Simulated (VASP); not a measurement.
# ZrPbO3 in VASP: a series of runs, part 2 of 2

VASP 6.6.1. Earlier steps stand in the parts before.

## 3. Single point, PBEsol (strain -0.030 along x and y, -0.030 along z)

INCAR reads:

```
PREC = Accurate
ENCUT = 520
EDIFF = 1E-7
ISMEAR = 0
SIGMA = 0.05
LREAL = F
LASPH = T
NELM = 60
ALGO = Normal
ISIF = 2
LWAVE = F
LCHARG = F
GGA = PS
NBANDS = 30
```

KPOINTS reads:

```
Automatic mesh
0
Gamma
  8 8 8
```

POSCAR reads:

```
ZrPbO3
1.0
    4.0170485175      0.0000000000      0.0000000000
    0.0000000000      4.0170485175      0.0000000000
    0.0000000000      0.0000000000      4.0170485175
Zr Pb O
1 1 3
Direct
    0.0000000000      0.0000000000      0.0000000000
    0.5000000000      0.5000000000      0.5000000000
    0.5000000000      0.0000000000      0.0000000000
    0.0000000000      0.0000000000      0.5000000000
    0.0000000000      0.5000000000      0.0000000000
```

Potentials or basis: VASP PAW PBE potentials, release 64 (Zr_sv, Pb_d, O).

The run is started by

```bash
$ cat potpaw_PBE.64/Zr_sv/POTCAR potpaw_PBE.64/Pb_d/POTCAR potpaw_PBE.64/O/POTCAR > POTCAR
$ mpirun -np 1 vasp_std > vasp.out
```

OUTCAR:

```text
PREC = Accurate
   ENCUT = 520
   EDIFF = 1E-7
   ISMEAR = 0
   LREAL = F
   LASPH = T
   NELM = 60
   ISIF = 2
   GGA = PS

 ion  position               nearest neighbor table
   1  0.000  0.000  0.000-   3 2.01   4 2.01   5 2.01   4 2.01   5 2.01   3 2.01   2 3.48   2 3.48
                             2 3.48   2 3.48   2 3.48   2 3.48   2 3.48   2 3.48
   2  0.500  0.500  0.500-   3 2.84   4 2.84   5 2.84   3 2.84   5 2.84   3 2.84   4 2.84   3 2.84
                             4 2.84   5 2.84   5 2.84   4 2.84   1 3.48   1 3.48   1 3.48   1 3.48
   3  0.500  0.000  0.000-   1 2.01   1 2.01   2 2.84   2 2.84   2 2.84   2 2.84
   4  0.000  0.000  0.500-   1 2.01   1 2.01   2 2.84   2 2.84   2 2.84   2 2.84
   5  0.000  0.500  0.000-   1 2.01   1 2.01   2 2.84   2 2.84   2 2.84   2 2.84

  LATTYP: Found a simple cubic cell.
 ALAT       =     4.0170485175

  Lattice vectors:

 A1 = (   4.0170485175,   0.0000000000,   0.0000000000)
 A2 = (   0.0000000000,   4.0170485175,   0.0000000000)
 A3 = (   0.0000000000,   0.0000000000,   4.0170485175)

Analysis of symmetry for initial positions (statically):
=====================================================================
 Subroutine PRICEL returns:
 Original cell was already a primitive cell.

 Routine SETGRP: Setting up the symmetry group for a
 simple cubic supercell.

 Subroutine GETGRP returns: Found 48 space group operations
 (whereof 48 operations were pure point group operations)
 out of a pool of 48 trial point group operations.

The static configuration has the point symmetry O_h .

Analysis of symmetry for dynamics (positions and initial velocities):
=====================================================================
 Subroutine PRICEL returns:
 Original cell was already a primitive cell.

 Routine SETGRP: Setting up the symmetry group for a
 simple cubic supercell.

 Subroutine GETGRP returns: Found 48 space group operations
 (whereof 48 operations were pure point group operations)
 out of a pool of 48 trial point group operations.

The dynamic configuration has the point symmetry O_h .
[... 128 lines left out ...]
  Thomas-Fermi vector in A             =   2.557682
   LORBIT       =      0    0 simple, 1 ext, 2 COOP (PROOUT), +10 PAW based schemes
   GGA     = PS    functional components
   LHFCALC =     F    Hartree Fock is set to
   AEXX    =    0.0000 exact exchange contribution
   IVDW    =     0    specifies the selected vdW correction
   LEPSILON=     F    determine dielectric tensor
   LRPA    =     F    only Hartree local field effects (RPA)
 non-spin polarized calculation
 Gauss-broadening in eV      SIGMA  =   0.05
  energy-cutoff  :      520.00
  volume of cell :       64.82
 maximum number of plane-waves:      1775
 NGX is ok and might be reduce to    30
   NGX = 15   NGY = 15   NGZ = 15

 number of electron      43.9999990 magnetization

 Free energy of the ion-electron system (eV)
  ---------------------------------------------------
  ext. energy  EPLUGINS =         0.00000000
  ---------------------------------------------------
  free energy    TOTEN  =       -40.73918026 eV

  energy without entropy =      -40.73918026  energy(sigma->0) =      -40.73918026

 E-fermi :   6.9352     XC(G=0): -11.7633

 val. band max:        6.5715705076   @ k =   0.5000   0.0000   0.0000
 cond. band min:       8.9368099205   @ k =   0.5000   0.0000   0.0000
 fundamental gap:      2.3652394129
 Fermi energy:         6.9351945173

 k-point     1 :       0.0000    0.0000    0.0000
  band No.  band energies     occupation
      1     -39.8706      2.00000
      2     -18.2687      2.00000
      3     -18.2687      2.00000
      4     -18.2687      2.00000
      5     -10.7129      2.00000
      6     -10.2296      2.00000
[... 781 lines left out ...]
     29      16.8310      0.00000
     30      19.1656      0.00000

 [... further k-points ...]

------------------------ aborting loop because EDIFF is reached ----------------------------------------

  FORCE on cell =-STRESS in cart. coord.  units (eV):
  Direction    XX          YY          ZZ          XY          YZ          ZX
  --------------------------------------------------------------------------------------
  -------------------------------------------------------------------------------------
  Total        7.7893430      7.7893430      7.7893430      0.0000000      0.0000000     -0.0000000
  in kB      192.5263511    192.5263511    192.5263511      0.0000000      0.0000000     -0.0000000
  external PRESSURE =     192.5263511 kB  Pullay stress =       0.0000000 kB

 VOLUME and BASIS-vectors are now :
 -----------------------------------------------------------------------------
  energy-cutoff  :      520.00
  volume of cell :       64.82
      direct lattice vectors                 reciprocal lattice vectors
     4.017048518  0.000000000  0.000000000     0.248938990  0.000000000  0.000000000
     0.000000000  4.017048518  0.000000000     0.000000000  0.248938990  0.000000000
     0.000000000  0.000000000  4.017048518     0.000000000  0.000000000  0.248938990

 POSITION                                       TOTAL-FORCE (eV/Angst)
 -----------------------------------------------------------------------------------
      0.00000      0.00000      0.00000         0.000000      0.000000      0.000000
      2.00852      2.00852      2.00852         0.000000      0.000000      0.000000
      2.00852      0.00000      0.00000         0.000000      0.000000      0.000000
      0.00000      0.00000      2.00852         0.000000      0.000000      0.000000
      0.00000      2.00852      0.00000         0.000000      0.000000      0.000000
 -----------------------------------------------------------------------------------
    total drift:                                0.000000     -0.000000      0.000000

  FREE ENERGIE OF THE ION-ELECTRON SYSTEM (eV)
  ---------------------------------------------------
  free  energy   TOTEN  =       -40.7391802624 eV

  energy  without entropy=      -40.7391802624  energy(sigma->0) =      -40.73918026
```

stdout:

```text
POSCAR found type information on POSCAR ZrPbO
 POSCAR found :  3 types and       5 ions
 scaLAPACK will be used
 -----------------------------------------------------------------------------
|                                                                             |
|                                                                             |
|     You enforced a specific xc type in the INCAR file but a different       |
|     I HOPE YOU KNOW WHAT YOU ARE DOING!                                     |
|                                                                             |
 -----------------------------------------------------------------------------

 LDA part: xc-table for (Slater+PW92), standard interpolation
 POSCAR, INCAR and KPOINTS ok, starting setup
 FFT: planning ... GRIDC
 FFT: planning ... GRID_SOFT
 FFT: planning ... GRID
 WAVECAR not read
 entering main loop
```

It took 32 s on 1 thread of Intel Xeon 6975P-C (Granite Rapids), shared host; peak memory 0.21 GiB.

What came out:

```yaml
Free_energy: -40.7392 eV
Pressure: 19.3 GPa
Band_gap_on_the_k_mesh: 2.37 eV, direct
```

Caveat: the cell differs from its parent crystal (strain -0.030 along x and y, -0.030 along z); the PAW data sets were made with another functional, which shifts forces and pressure a little; spin-orbit coupling is left out, which moves the levels of the heavy elements. A k mesh can miss the band edges.
